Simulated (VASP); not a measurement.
# BaSr3 (Fm-3m) in VASP: notebook

Runs on BaSr3. Level: r2SCAN. Tasks: single point.

Program: VASP 6.6.1. These are calculated values, not measurements. Logs are shortened: lines on timing, memory, paths and dates and some standing lists are left out, and cuts for length are marked.

### 1 The structure

The structure is cubic, space group Fm-3m (No. 225). The conventional cell has a = 9.414 Å, b = 9.414 Å, c = 9.414 Å, α = 90.00°, β = 90.00°, γ = 90.00°. Ba (site symmetry m-3m) has 8 Sr at 4.08 Å as nearest neighbours. Sr (site symmetry -43m) has 4 Ba at 4.08 Å and 4 Sr at 4.08 Å as nearest neighbours. Around Sr (site symmetry m-3m) lie 8 Sr at 4.08 Å.

The cell comes from a database or a generator and needn't be the stable form of this composition.

### 2 Single point, r2SCAN

POSCAR

```
BaSr3
1.0
    0.0000000000      4.7067607500      4.7067607500
    4.7067607500      0.0000000000      4.7067607500
    4.7067607500      4.7067607500      0.0000000000
Ba Sr
1 3
Direct
    0.0000000000      0.0000000000      0.0000000000
    0.2500000000      0.2500000000      0.2500000000
    0.7500000000      0.7500000000      0.7500000000
    0.5000000000      0.5000000000      0.5000000000
```

INCAR.step1

```
  PREC = Accurate
  ENCUT = 520
  ISMEAR = -1
  SIGMA = 0.1
  LREAL = F
  LASPH = T
  NELM = 100
  NBANDS = 28
  GGA = PE
  ALGO = Normal
  EDIFF = 1E-4
  LWAVE = T
  LCHARG = F
```

INCAR.step2

```
  PREC = Accurate
  ENCUT = 520
  EDIFF = 1E-7
  ISMEAR = -1
  SIGMA = 0.1
  LREAL = F
  LASPH = T
  NELM = 100
  ALGO = Normal
  ISIF = 2
  LWAVE = F
  LCHARG = F
  METAGGA = R2SCAN
  LMIXTAU = T
  NBANDS = 28
  ISTART = 1
```

KPOINTS

```
regular mesh
0
Gamma
  4 4 4
```

Potentials or basis: VASP PAW PBE potentials, release 64 (Ba_sv, Sr_sv).

Launch:

```
cat potpaw_PBE.64/Ba_sv/POTCAR potpaw_PBE.64/Sr_sv/POTCAR > POTCAR
cp INCAR.step1 INCAR
mpirun -np 1 vasp_std > vasp.out
cp INCAR.step2 INCAR
mpirun -np 1 vasp_std > vasp.out
```

OUTCAR:

```text
PREC = Accurate
   ENCUT = 520
   EDIFF = 1E-7
   ISMEAR = -1
   LREAL = F
   LASPH = T
   NELM = 100
   ISIF = 2
   METAGGA = R2SCAN
   ISTART = 1

 ion  position               nearest neighbor table
   1  0.000  0.000  0.000-   3 4.08   3 4.08   3 4.08   2 4.08   3 4.08   2 4.08   2 4.08   2 4.08
                             4 4.71   4 4.71   4 4.71   4 4.71   4 4.71   4 4.71
   2  0.250  0.250  0.250-   1 4.08   1 4.08   1 4.08   1 4.08   4 4.08   4 4.08   4 4.08   4 4.08
                             3 4.71   3 4.71   3 4.71   3 4.71   3 4.71   3 4.71
   3  0.750  0.750  0.750-   4 4.08   4 4.08   4 4.08   1 4.08   4 4.08   1 4.08   1 4.08   1 4.08
                             2 4.71   2 4.71   2 4.71   2 4.71   2 4.71   2 4.71
   4  0.500  0.500  0.500-   2 4.08   2 4.08   2 4.08   2 4.08   3 4.08   3 4.08   3 4.08   3 4.08
                             1 4.71   1 4.71   1 4.71   1 4.71   1 4.71   1 4.71

  LATTYP: Found a face centered cubic cell.
 ALAT       =     9.4135215000

  Lattice vectors:

 A1 = (   0.0000000000,   4.7067607500,   4.7067607500)
 A2 = (   4.7067607500,   0.0000000000,   4.7067607500)
 A3 = (   4.7067607500,   4.7067607500,   0.0000000000)

Analysis of symmetry for initial positions (statically):
=====================================================================
 Subroutine PRICEL returns:
 Original cell was already a primitive cell.

 Routine SETGRP: Setting up the symmetry group for a
 face centered cubic supercell.

 Subroutine GETGRP returns: Found 48 space group operations
 (whereof 48 operations were pure point group operations)
 out of a pool of 48 trial point group operations.

The static configuration has the point symmetry O_h .

Analysis of symmetry for dynamics (positions and initial velocities):
=====================================================================
 Subroutine PRICEL returns:
 Original cell was already a primitive cell.

 Routine SETGRP: Setting up the symmetry group for a
 face centered cubic supercell.

 Subroutine GETGRP returns: Found 48 space group operations
 (whereof 48 operations were pure point group operations)
 out of a pool of 48 trial point group operations.

The dynamic configuration has the point symmetry O_h .

 Subroutine INISYM returns: Found 48 space group operations
 (whereof 48 operations are pure point group operations),
 and found     1 'primitive' translations

----------------------------------------------------------------------------------------

                                     Primitive cell

  volume of cell :     208.5434

  direct lattice vectors                    reciprocal lattice vectors
     0.000000000  4.706760750  4.706760750    -0.106230171  0.106230171  0.106230171
     4.706760750  0.000000000  4.706760750     0.106230171 -0.106230171  0.106230171
     4.706760750  4.706760750  0.000000000     0.106230171  0.106230171 -0.106230171

  length of vectors
     6.656364887  6.656364887  6.656364887     0.183996054  0.183996054  0.183996054

  position of ions in fractional coordinates (direct lattice)
     0.000000000  0.000000000  0.000000000
     0.250000000  0.250000000  0.250000000
     0.750000000  0.750000000  0.750000000
     0.500000000  0.500000000  0.500000000

  ion indices of the primitive-cell ions
   primitive index   ion index
                 1           1
                 2           2
                 3           3
                 4           4

----------------------------------------------------------------------------------------

 KPOINTS: regular mesh

Automatic generation of k-mesh.
 Grid dimensions read from file:
 generate k-points for:    4    4    4

 Generating k-lattice:

  Cartesian coordinates                     Fractional coordinates (reciprocal lattice)
    -0.026557543  0.026557543  0.026557543     0.250000000  0.000000000  0.000000000
     0.026557543 -0.026557543  0.026557543     0.000000000  0.250000000  0.000000000
     0.026557543  0.026557543 -0.026557543     0.000000000  0.000000000  0.250000000

  Length of vectors
     0.045999013  0.045999013  0.045999013

  Shift w.r.t. Gamma in fractional coordinates (k-lattice)
     0.000000000  0.000000000  0.000000000

 Subroutine IBZKPT returns following result:
 ===========================================

 Found      8 irreducible k-points:

 Following reciprocal coordinates:
            Coordinates               Weight
  0.000000  0.000000  0.000000      1.000000
  0.250000  0.000000  0.000000      8.000000
  0.500000  0.000000  0.000000      4.000000
  0.250000  0.250000  0.000000      6.000000
  0.500000  0.250000  0.000000     24.000000
 -0.250000  0.250000  0.000000     12.000000
  0.500000  0.500000  0.000000      3.000000
 -0.250000  0.500000  0.250000      6.000000
   k-points           NKPTS =      8   k-points in BZ     NKDIM =      8   number of bands    NBANDS=     28
   number of dos      NEDOS =    301   number of ions     NIONS =      4
   total plane-waves  NPLWV = 125000
   dimension x,y,z NGX =    50 NGY =   50 NGZ =   50
   dimension x,y,z NGXF=   100 NGYF=  100 NGZF=  100
   ions per type =               1   3
   NGX,Y,Z   is equivalent  to a cutoff of  12.49, 12.49, 12.49 a.u.
   NGXF,Y,Z  is equivalent  to a cutoff of  24.98, 24.98, 24.98 a.u.
 SYSTEM =  unknown system
   PREC   = accura    normal or accurate (medium, high low for compatibility)
   ISTART =      1    job   : 0-new  1-cont  2-samecut
   ICHARG =      0    charge: 1-file 2-atom 10-const
   ISPIN  =      1    spin polarized calculation?
   LNONCOLLINEAR =      F non collinear calculations
   LSORBIT =      F    spin-orbit coupling
   LASPH  =      T    aspherical Exc in radial PAW
   ENCUT  =  520.0 eV  38.22 Ry    6.18 a.u.  12.38 12.38 12.38*2*pi/ulx,y,z
   NELM   =    100;   NELMIN=  2; NELMDL=  0     # of ELM steps
   EDIFF  = 0.1E-06   stopping-criterion for ELM
   LREAL  =      F    real-space projection
   EDIFFG = 0.1E-05   stopping-criterion for IOM
   NSW    =      0    number of steps for IOM
   IBRION =     -1    ionic relax: 0-MD 1-quasi-New 2-CG
   NFREE  =      0    steps in history (QN), initial steepest desc. (CG)
   ISIF   =      2    stress and relaxation
   ISYM   =      2    0-nonsym 1-usesym 2-fastsym
   POTIM  = 0.5000    time-step for ionic-motion
   TEBEG  =    0.0;   TEEND  =   0.0 temperature during run
   PSTRESS=    0.0 pullay stress
   NELECT =      40.0000    total number of electrons
   NUPDOWN=      -1.0000    fix difference up-down
   EMIN   =  10.00;   EMAX   =-10.00  energy-range for DOS
   EFERMI =   0.00;   METHOD = LEGACY
   ISMEAR =    -1;   SIGMA  =   0.10  broadening in eV -4-tet -1-fermi 0-gaus
   EFERMI_NEDOS =   21; number of points for ismear=-14 and -15
   IALGO  =     38    algorithm
   IMIX   =      4    mixing-type and parameters
     AMIX     =   0.40;   BMIX     =  1.00
     AMIX_MAG =   1.60;   BMIX_MAG =  1.00
  volume/ion in A,a.u.               =      52.14       351.83
  Fermi-wavevector in a.u.,A,eV,Ry     =   0.944125  1.784137 12.127846  0.891372
  Thomas-Fermi vector in A             =   2.071899
   LORBIT       =      0    0 simple, 1 ext, 2 COOP (PROOUT), +10 PAW based schemes
   METAGGA = R2SCAN    functional components
   LHFCALC =     F    Hartree Fock is set to
   AEXX    =    0.0000 exact exchange contribution
   IVDW    =     0    specifies the selected vdW correction
   LEPSILON=     F    determine dielectric tensor
   LRPA    =     F    only Hartree local field effects (RPA)
 non-spin polarized calculation
  energy-cutoff  :      520.00
  volume of cell :      208.54
 maximum number of plane-waves:      5658
 NGX is ok and might be reduce to    50
   NGX = 25   NGY = 25   NGZ = 25

 number of electron      40.0000000 magnetization

 Free energy of the ion-electron system (eV)
  ---------------------------------------------------
  ext. energy  EPLUGINS =         0.00000000
  ---------------------------------------------------
  free energy    TOTEN  =       -71.70483057 eV

  energy without entropy =      -71.53913471  energy(sigma->0) =      -71.62198264

 E-fermi :   1.9389     XC(G=0):  -8.0895

 val. band max:        1.8951592634   @ k =  -0.2500   0.2500   0.0000
 cond. band min:       1.9582962507   @ k =   0.2500   0.2500   0.0000
 fundamental gap:      0.0631369873
 Fermi energy:         1.9388788318

 k-point     1 :       0.0000    0.0000    0.0000
  band No.  band energies     occupation
      1     -35.9031      2.00000
      2     -35.8958      2.00000
      3     -35.8451      2.00000
      4     -27.6911      2.00000
      5     -17.3065      2.00000
      6     -17.3065      2.00000
[... 20 lines left out ...]
     27       4.6798      0.00000
     28       4.6798      0.00000

 k-point     2 :       0.2500    0.0000    0.0000
  band No.  band energies     occupation
      1     -35.9014      2.00000
      2     -35.8964      2.00000
      3     -35.8462      2.00000
      4     -27.6912      2.00000
      5     -17.3245      2.00000
      6     -17.3217      2.00000
[... 20 lines left out ...]
     27       4.2353      0.00000
     28       4.5277      0.00000

 k-point     3 :       0.5000    0.0000    0.0000
  band No.  band energies     occupation
      1     -35.8987      2.00000
      2     -35.8979      2.00000
      3     -35.8474      2.00000
      4     -27.6913      2.00000
      5     -17.3304      2.00000
      6     -17.3304      2.00000
[... 20 lines left out ...]
     27       3.4922      0.00000
     28       3.4922      0.00000

 k-point     4 :       0.2500    0.2500    0.0000
  band No.  band energies     occupation
      1     -35.9009      2.00000
      2     -35.8965      2.00000
      3     -35.8466      2.00000
      4     -27.6912      2.00000
      5     -17.3403      2.00000
      6     -17.3403      2.00000
[... 20 lines left out ...]
     27       4.4371      0.00000
     28       4.8782      0.00000

 k-point     5 :       0.5000    0.2500    0.0000
  band No.  band energies     occupation
      1     -35.8987      2.00000
      2     -35.8974      2.00000
      3     -35.8478      2.00000
      4     -27.6913      2.00000
      5     -17.3475      2.00000
      6     -17.3426      2.00000
[... 20 lines left out ...]
     27       3.8256      0.00000
     28       3.9280      0.00000

 k-point     6 :      -0.2500    0.2500    0.0000
  band No.  band energies     occupation
      1     -35.8994      2.00000
      2     -35.8972      2.00000
      3     -35.8474      2.00000
      4     -27.6913      2.00000
      5     -17.3362      2.00000
      6     -17.3331      2.00000
[... 20 lines left out ...]
     27       3.8629      0.00000
     28       4.3860      0.00000

 k-point     7 :       0.5000    0.5000    0.0000
  band No.  band energies     occupation
      1     -35.8986      2.00000
      2     -35.8972      2.00000
      3     -35.8482      2.00000
      4     -27.6913      2.00000
      5     -17.3600      2.00000
      6     -17.3600      2.00000
[... 20 lines left out ...]
     27       4.3090      0.00000
     28       4.3090      0.00000

 k-point     8 :      -0.2500    0.5000    0.2500
  band No.  band energies     occupation
      1     -35.8979      2.00000
      2     -35.8979      2.00000
      3     -35.8482      2.00000
      4     -27.6913      2.00000
      5     -17.3580      2.00000
      6     -17.3210      2.00000
[... 20 lines left out ...]
     27       3.7493      0.00000
     28       3.8157      0.00000

------------------------ aborting loop because EDIFF is reached ----------------------------------------

  FORCE on cell =-STRESS in cart. coord.  units (eV):
  Direction    XX          YY          ZZ          XY          YZ          ZX
  --------------------------------------------------------------------------------------
  -------------------------------------------------------------------------------------
  Total        1.7415767      1.7415767      1.7415767     -0.0000000     -0.0000000      0.0000000
  in kB       13.3800217     13.3800217     13.3800217     -0.0000000     -0.0000000      0.0000000
  external PRESSURE =      13.3800217 kB  Pullay stress =       0.0000000 kB

 VOLUME and BASIS-vectors are now :
 -----------------------------------------------------------------------------
  energy-cutoff  :      520.00
  volume of cell :      208.54
      direct lattice vectors                 reciprocal lattice vectors
     0.000000000  4.706760750  4.706760750    -0.106230171  0.106230171  0.106230171
     4.706760750  0.000000000  4.706760750     0.106230171 -0.106230171  0.106230171
     4.706760750  4.706760750  0.000000000     0.106230171  0.106230171 -0.106230171

 POSITION                                       TOTAL-FORCE (eV/Angst)
 -----------------------------------------------------------------------------------
      0.00000      0.00000      0.00000        -0.000000     -0.000000      0.000000
      2.35338      2.35338      2.35338        -0.000000     -0.000000     -0.000000
      7.06014      7.06014      7.06014         0.000000      0.000000      0.000000
      4.70676      4.70676      4.70676        -0.000000      0.000000      0.000000
 -----------------------------------------------------------------------------------
    total drift:                               -0.000000     -0.000000     -0.000000

  FREE ENERGIE OF THE ION-ELECTRON SYSTEM (eV)
  ---------------------------------------------------
  free  energy   TOTEN  =       -71.7048305664 eV

  energy  without entropy=      -71.5391347108  energy(sigma->0) =      -71.62198264
```

It took 4.1 min on 1 thread of Intel Xeon Platinum 8124M at 3.00GHz (Skylake/Cascade Lake), shared host; peak memory 0.4 GiB.

Results:

| Property | Result |
| --- | --- |
| Free energy | -71.7048 eV |
| Pressure | 1.3 GPa |
| Band gap on the k mesh | none (metal or under the smearing width) |

Caveat: the PAW data sets were made with another functional, which shifts forces and pressure a little. Spin-orbit coupling is left out, which matters for the levels of Ba.

### 3 Single point, r2SCAN

This run uses another cell than the first one, of 62.27 Å³/atom, 1.194 times its volume.

POSCAR

```
BaSr3
1.0
    0.0000000000      4.9939490604      4.9939490604
    4.9939490604      0.0000000000      4.9939490604
    4.9939490604      4.9939490604      0.0000000000
Ba Sr
1 3
Direct
    0.0000000000      0.0000000000      0.0000000000
    0.2500000000      0.2500000000      0.2500000000
    0.7500000000      0.7500000000      0.7500000000
    0.5000000000      0.5000000000      0.5000000000
```

INCAR.step1

```
SYSTEM = BaSr3
PREC = Accurate ; ENCUT = 520
ISMEAR = -1 ; SIGMA = 0.1
LREAL = .FALSE. ; LASPH = .TRUE.
NELM = 100 ; NBANDS = 28
GGA = PE ; ALGO = Normal
EDIFF = 1E-4 ; LWAVE = .TRUE.
LCHARG = .FALSE.
```

INCAR.step2

```
SYSTEM = BaSr3
PREC = Accurate ; ENCUT = 520
EDIFF = 1E-7 ; ISMEAR = -1
SIGMA = 0.1 ; LREAL = .FALSE.
LASPH = .TRUE. ; NELM = 100
ALGO = Normal ; ISIF = 2
LWAVE = .FALSE. ; LCHARG = .FALSE.
METAGGA = R2SCAN ; LMIXTAU = .TRUE.
NBANDS = 28 ; ISTART = 1
```

KPOINTS

```
regular mesh
0
G
  4 4 4
  0 0 0
```

Potentials or basis: VASP PAW PBE potentials, release 64 (Ba_sv, Sr_sv).

Launch:

```
cat potpaw_PBE.64/Ba_sv/POTCAR potpaw_PBE.64/Sr_sv/POTCAR > POTCAR
cp INCAR.step1 INCAR
mpirun -np 1 vasp_std > vasp.out
cp INCAR.step2 INCAR
mpirun -np 1 vasp_std > vasp.out
```

Wall time 5.5 min (1 thread of Intel Xeon Platinum 8124M at 3.00GHz (Skylake/Cascade Lake), shared host); peak memory 0.44 GiB.

The run converged. Its results:

- Free energy: -71.7544 eV
- Pressure: -0.7 GPa
- Band gap on the k mesh: none (metal or under the smearing width)

Levels at points of the mesh, in eV from the Fermi level:
| k point | band 16 | band 17 | band 18 | band 19 | band 20 | band 21 | band 22 | band 23 | band 24 | band 25 |
| --- | --- | --- | --- | --- | --- | --- | --- | --- | --- | --- |
| (0.00, 0.00, 0.00) | -14.76 | -3.48 | -0.13 | -0.13 | 0.16 | 0.16 | 0.16 | 0.61 | 0.61 | 0.61 |
| (0.50, 0.00, 0.00) | -14.76 | -2.09 | -2.01 | -0.04 | -0.04 | 0.41 | 0.41 | 0.72 | 0.76 | 1.12 |
| (0.50, 0.50, 0.00) | -14.76 | -1.71 | -1.63 | -1.03 | -0.63 | 0.24 | 0.24 | 1.14 | 1.27 | 1.27 |

Caveat: the PAW data sets were made with another functional, which shifts forces and pressure a little.

(Continued in part 2 of 2.)
